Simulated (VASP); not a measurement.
# YB6 (Pm-3m) in VASP: further runs, part 2 of 3

VASP 6.6.1. Earlier steps stand in the parts before.

## Step 3: Single point, PBEsol (volume scaled by 0.91, then relaxed in part)

Contents of INCAR:

```
SYSTEM = YB6
PREC = Accurate ; ENCUT = 520
EDIFF = 1E-6 ; ISMEAR = 0
SIGMA = 0.1 ; LREAL = .FALSE.
LASPH = .TRUE. ; NELM = 60
ALGO = Normal ; ISIF = 2
LWAVE = .FALSE. ; LCHARG = .FALSE.
GGA = PS ; NBANDS = 24
```

Contents of KPOINTS:

```
regular mesh
0
G
  10 10 10
  0 0 0
```

Contents of POSCAR:

```
YB6
1.0
    3.9493172965      0.0000000000      0.0000000000
    0.0000000000      3.9493172965      0.0000000000
    0.0000000000      0.0000000000      3.9493172965
Y B
1 6
Direct
    0.0000000000      0.0000000000      0.0000000000
    0.1977694404      0.5000000000      0.5000000000
    0.5000000000      0.1977694404      0.5000000000
    0.8022305596      0.5000000000      0.5000000000
    0.5000000000      0.8022305596      0.5000000000
    0.5000000000      0.5000000000      0.1977694404
    0.5000000000      0.5000000000      0.8022305596
```

Potentials or basis: VASP PAW PBE potentials, release 64 (Y_sv, B).

Command:

```console
$ cat potpaw_PBE.64/Y_sv/POTCAR potpaw_PBE.64/B/POTCAR > POTCAR
$ mpirun -np 1 vasp_std > vasp.out
```

OUTCAR:

```text
SYSTEM = YB6
   PREC = Accurate
   ENCUT = 520
   EDIFF = 1E-6
   ISMEAR = 0
   LREAL = .FALSE.
   LASPH = .TRUE.
   NELM = 60
   ISIF = 2
   GGA = PS

 ion  position               nearest neighbor table
   1  0.000  0.000  0.000-   2 2.90   3 2.90   4 2.90   5 2.90   6 2.90   7 2.90   2 2.90   3 2.90
                             4 2.90   5 2.90   2 2.90   4 2.90   6 2.90   7 2.90   2 2.90   4 2.90
   2  0.198  0.500  0.500-   4 1.56   3 1.69   5 1.69   6 1.69   7 1.69   1 2.90   1 2.90   1 2.90
                             1 2.90
   3  0.500  0.198  0.500-   5 1.56   4 1.69   2 1.69   6 1.69   7 1.69   1 2.90   1 2.90   1 2.90
                             1 2.90
   4  0.802  0.500  0.500-   2 1.56   3 1.69   5 1.69   6 1.69   7 1.69   1 2.90   1 2.90   1 2.90
                             1 2.90
   5  0.500  0.802  0.500-   3 1.56   2 1.69   4 1.69   6 1.69   7 1.69   1 2.90   1 2.90   1 2.90
                             1 2.90
   6  0.500  0.500  0.198-   7 1.56   3 1.69   4 1.69   5 1.69   2 1.69   1 2.90   1 2.90   1 2.90
                             1 2.90
   7  0.500  0.500  0.802-   6 1.56   3 1.69   4 1.69   5 1.69   2 1.69   1 2.90   1 2.90   1 2.90
                             1 2.90

  LATTYP: Found a simple cubic cell.
 ALAT       =     3.9493172965

  Lattice vectors:

 A1 = (   3.9493172965,   0.0000000000,   0.0000000000)
 A2 = (   0.0000000000,   3.9493172965,   0.0000000000)
 A3 = (   0.0000000000,   0.0000000000,   3.9493172965)

Analysis of symmetry for initial positions (statically):
=====================================================================
 Subroutine PRICEL returns:
 Original cell was already a primitive cell.

 Routine SETGRP: Setting up the symmetry group for a
 simple cubic supercell.

 Subroutine GETGRP returns: Found 48 space group operations
 (whereof 48 operations were pure point group operations)
 out of a pool of 48 trial point group operations.

The static configuration has the point symmetry O_h .

Analysis of symmetry for dynamics (positions and initial velocities):
=====================================================================
 Subroutine PRICEL returns:
 Original cell was already a primitive cell.

[... 140 lines left out ...]
  Thomas-Fermi vector in A             =   2.406375
   LORBIT       =      0    0 simple, 1 ext, 2 COOP (PROOUT), +10 PAW based schemes
   GGA     = PS    functional components
   LHFCALC =     F    Hartree Fock is set to
   AEXX    =    0.0000 exact exchange contribution
   IVDW    =     0    specifies the selected vdW correction
   LEPSILON=     F    determine dielectric tensor
   LRPA    =     F    only Hartree local field effects (RPA)
 non-spin polarized calculation
 Gauss-broadening in eV      SIGMA  =   0.10
  energy-cutoff  :      520.00
  volume of cell :       61.60
 maximum number of plane-waves:      1683
 NGX is ok and might be reduce to    30
   NGX = 15   NGY = 15   NGZ = 15

 number of electron      29.0000002 magnetization

 Free energy of the ion-electron system (eV)
  ---------------------------------------------------
  ext. energy  EPLUGINS =         0.00000000
  ---------------------------------------------------
  free energy    TOTEN  =       -51.49493892 eV

  energy without entropy =      -51.49036994  energy(sigma->0) =      -51.49265443

 E-fermi :   7.2549     XC(G=0): -11.7524

 val. band max:        7.1652483768   @ k =   0.1000   0.0000   0.0000
 cond. band min:       7.2604465387   @ k =   0.4000   0.3000   0.1000
 fundamental gap:      0.0951981620
 Fermi energy:         7.2549420884

 k-point     1 :       0.0000    0.0000    0.0000
  band No.  band energies     occupation
      1     -36.4578      2.00000
      2     -16.4497      2.00000
      3     -16.4497      2.00000
      4     -16.4497      2.00000
      5      -9.5157      2.00000
      6      -1.8981      2.00000
[... 637 lines left out ...]
     23      12.8250      0.00000
     24      14.6420      0.00000

 [... further k-points ...]
[... 5 lines left out ...]
  --------------------------------------------------------------------------------------
  -------------------------------------------------------------------------------------
  Total        7.7231786      7.7231786      7.7231786      0.0000000     -0.0000000      0.0000000
  in kB      200.8817931    200.8817931    200.8817931      0.0000000     -0.0000000      0.0000000
  external PRESSURE =     200.8817931 kB  Pullay stress =       0.0000000 kB

 VOLUME and BASIS-vectors are now :
 -----------------------------------------------------------------------------
  energy-cutoff  :      520.00
  volume of cell :       61.60
      direct lattice vectors                 reciprocal lattice vectors
     3.949317296  0.000000000  0.000000000     0.253208321  0.000000000  0.000000000
     0.000000000  3.949317296  0.000000000     0.000000000  0.253208321  0.000000000
     0.000000000  0.000000000  3.949317296     0.000000000  0.000000000  0.253208321

 POSITION                                       TOTAL-FORCE (eV/Angst)
 -----------------------------------------------------------------------------------
      0.00000      0.00000      0.00000         0.000000     -0.000000     -0.000000
      0.78105      1.97466      1.97466        -0.045392      0.000000     -0.000000
      1.97466      0.78105      1.97466         0.000000     -0.045392     -0.000000
      3.16826      1.97466      1.97466         0.045392     -0.000000     -0.000000
      1.97466      3.16826      1.97466         0.000000      0.045392     -0.000000
      1.97466      1.97466      0.78105         0.000000     -0.000000     -0.045392
      1.97466      1.97466      3.16826         0.000000      0.000000      0.045392
 -----------------------------------------------------------------------------------
    total drift:                                0.000000     -0.000000      0.000000

  FREE ENERGIE OF THE ION-ELECTRON SYSTEM (eV)
  ---------------------------------------------------
  free  energy   TOTEN  =       -51.4949389233 eV

  energy  without entropy=      -51.4903699423  energy(sigma->0) =      -51.49265443
```

Wall time 34 s (1 thread of Intel Xeon 6975P-C (Granite Rapids), shared host); peak memory 0.22 GiB.

What came out:

```
Free energy   : -51.4949 eV
Pressure      : 20.1 GPa
Largest force : 0.045 eV/Å
```

Forces in eV/Å, atoms in the order of the input:
```
Y    0.000  0.000  0.000
B   -0.045  0.000  0.000
B    0.000 -0.045  0.000
B    0.045  0.000  0.000
B    0.000  0.045  0.000
B    0.000  0.000 -0.045
B    0.000  0.000  0.045
```

Caveat: the PAW data sets were made with another functional, which shifts forces and pressure a little.

## Step 4: Single point, PBEsol (volume scaled by 0.94, then relaxed in part)

Contents of INCAR:

```
SYSTEM = YB6
  PREC = Accurate
  ENCUT = 520
  EDIFF = 1E-7
  ISMEAR = 0
  SIGMA = 0.1
  LREAL = .False.
  LASPH = .True.
  NELM = 80
  ALGO = Normal
  ISIF = 2
  LWAVE = .False.
  LCHARG = .False.
  GGA = PS
  NBANDS = 24
```

Contents of KPOINTS:

```
regular mesh
0
Gamma
  10 10 10
  0 0 0
```

Contents of POSCAR:

```
YB6
1.0
    3.9922480219      0.0000000000      0.0000000000
    0.0000000000      3.9922480219      0.0000000000
    0.0000000000      0.0000000000      3.9922480219
Y B
1 6
Direct
    0.0000000000      0.0000000000      0.0000000000
    0.1981006467      0.5000000000      0.5000000000
    0.5000000000      0.1981006467      0.5000000000
    0.8018993533      0.5000000000      0.5000000000
    0.5000000000      0.8018993533      0.5000000000
    0.5000000000      0.5000000000      0.1981006467
    0.5000000000      0.5000000000      0.8018993533
```

Potentials or basis: VASP PAW PBE potentials, release 64 (Y_sv, B).

Command:

```console
$ cat potpaw_PBE.64/Y_sv/POTCAR potpaw_PBE.64/B/POTCAR > POTCAR
$ mpirun -np 1 vasp_std > vasp.out
```

OUTCAR:

```text
SYSTEM = YB6
   PREC = Accurate
   ENCUT = 520
   EDIFF = 1E-7
   ISMEAR = 0
   LREAL = .False.
   LASPH = .True.
   NELM = 80
   ISIF = 2
   GGA = PS

 ion  position               nearest neighbor table
   1  0.000  0.000  0.000-   2 2.93   3 2.93   4 2.93   5 2.93   6 2.93   7 2.93   2 2.93   3 2.93
                             4 2.93   5 2.93   2 2.93   4 2.93   6 2.93   7 2.93   2 2.93   4 2.93
   2  0.198  0.500  0.500-   4 1.58   3 1.70   5 1.70   6 1.70   7 1.70   1 2.93   1 2.93   1 2.93
                             1 2.93
   3  0.500  0.198  0.500-   5 1.58   4 1.70   2 1.70   6 1.70   7 1.70   1 2.93   1 2.93   1 2.93
                             1 2.93
   4  0.802  0.500  0.500-   2 1.58   3 1.70   5 1.70   6 1.70   7 1.70   1 2.93   1 2.93   1 2.93
[... 866 lines left out ...]
  in kB      125.2892197    125.2892197    125.2892197      0.0000000      0.0000000      0.0000000
  external PRESSURE =     125.2892197 kB  Pullay stress =       0.0000000 kB

 VOLUME and BASIS-vectors are now :
 -----------------------------------------------------------------------------
  energy-cutoff  :      520.00
  volume of cell :       63.63
      direct lattice vectors                 reciprocal lattice vectors
     3.992248022  0.000000000  0.000000000     0.250485439  0.000000000  0.000000000
     0.000000000  3.992248022  0.000000000     0.000000000  0.250485439  0.000000000
     0.000000000  0.000000000  3.992248022     0.000000000  0.000000000  0.250485439

 POSITION                                       TOTAL-FORCE (eV/Angst)
 -----------------------------------------------------------------------------------
      0.00000      0.00000      0.00000         0.000000      0.000000      0.000000
      0.79087      1.99612      1.99612        -0.041040      0.000000      0.000000
      1.99612      0.79087      1.99612         0.000000     -0.041040      0.000000
      3.20138      1.99612      1.99612         0.041040     -0.000000     -0.000000
      1.99612      3.20138      1.99612        -0.000000      0.041040     -0.000000
      1.99612      1.99612      0.79087        -0.000000     -0.000000     -0.041040
      1.99612      1.99612      3.20138         0.000000      0.000000      0.041040
 -----------------------------------------------------------------------------------
    total drift:                                0.000000      0.000000     -0.000000

  FREE ENERGIE OF THE ION-ELECTRON SYSTEM (eV)
  ---------------------------------------------------
  free  energy   TOTEN  =       -51.7015713505 eV

  energy  without entropy=      -51.6967900859  energy(sigma->0) =      -51.69918072
```

OSZICAR:

```text
N       E                     dE             d eps       ncg     rms          rms(c)
DAV:   1     0.860442158807E+02    0.86044E+02   -0.14031E+04  2688   0.114E+03
DAV:   2    -0.554506051330E+02   -0.14149E+03   -0.13459E+03  3512   0.249E+02
DAV:   3    -0.607698649788E+02   -0.53193E+01   -0.52765E+01  4072   0.401E+01
DAV:   4    -0.608607821863E+02   -0.90917E-01   -0.90852E-01  3584   0.456E+00
DAV:   5    -0.608625229056E+02   -0.17407E-02   -0.17406E-02  3880   0.558E-01    0.172E+01
DAV:   6    -0.526447692621E+02    0.82178E+01   -0.87696E+00  3184   0.196E+01    0.147E+01
DAV:   7    -0.517305387241E+02    0.91423E+00   -0.48874E+00  3384   0.109E+01    0.132E+01
DAV:   8    -0.521254130842E+02   -0.39487E+00   -0.25309E+00  2976   0.836E+00    0.409E+00
DAV:   9    -0.517025603908E+02    0.42285E+00   -0.11602E+00  2816   0.586E+00    0.519E-01
DAV:  10    -0.517030313862E+02   -0.47100E-03   -0.70318E-02  3432   0.141E+00    0.151E+00
DAV:  11    -0.517023661827E+02    0.66520E-03   -0.21222E-03  3104   0.258E-01    0.767E-01
DAV:  12    -0.517015850358E+02    0.78115E-03   -0.29101E-03  3240   0.277E-01    0.132E-01
DAV:  13    -0.517015715198E+02    0.13516E-04   -0.24978E-04  3192   0.868E-02    0.641E-02
DAV:  14    -0.517015713039E+02    0.21594E-06   -0.33850E-06  3496   0.107E-02    0.481E-02
DAV:  15    -0.517015713505E+02   -0.46586E-07   -0.53313E-07  3776   0.344E-03
   1 F= -.51701571E+02 E0= -.51699181E+02  d E =-.478126E-02
```

stdout:

```text
POSCAR found type information on POSCAR Y B
 POSCAR found :  2 types and       7 ions
 scaLAPACK will be used
 -----------------------------------------------------------------------------
|                                                                             |
|                                                                             |
|     You enforced a specific xc type in the INCAR file but a different       |
|     I HOPE YOU KNOW WHAT YOU ARE DOING!                                     |
|                                                                             |
 -----------------------------------------------------------------------------

 LDA part: xc-table for (Slater+PW92), standard interpolation
 POSCAR, INCAR and KPOINTS ok, starting setup
 FFT: planning ... GRIDC
 FFT: planning ... GRID_SOFT
 FFT: planning ... GRID
 WAVECAR not read
 entering main loop
```

Wall time 35 s (1 thread of Intel Xeon 6975P-C (Granite Rapids), shared host); peak memory 0.23 GiB.

Results:

- Free energy: -51.7016 eV
- Pressure: 12.5 GPa
- Largest force: 0.041 eV/Å

Forces in eV/Å, atoms in the order of the input:
```
Y    0.000  0.000  0.000
B   -0.041  0.000  0.000
B    0.000 -0.041  0.000
B    0.041  0.000  0.000
B    0.000  0.041  0.000
B    0.000  0.000 -0.041
B    0.000  0.000  0.041
```

Caveat: the PAW data sets were made with another functional, which shifts forces and pressure a little.

(Part 2 of 3 ends here.)
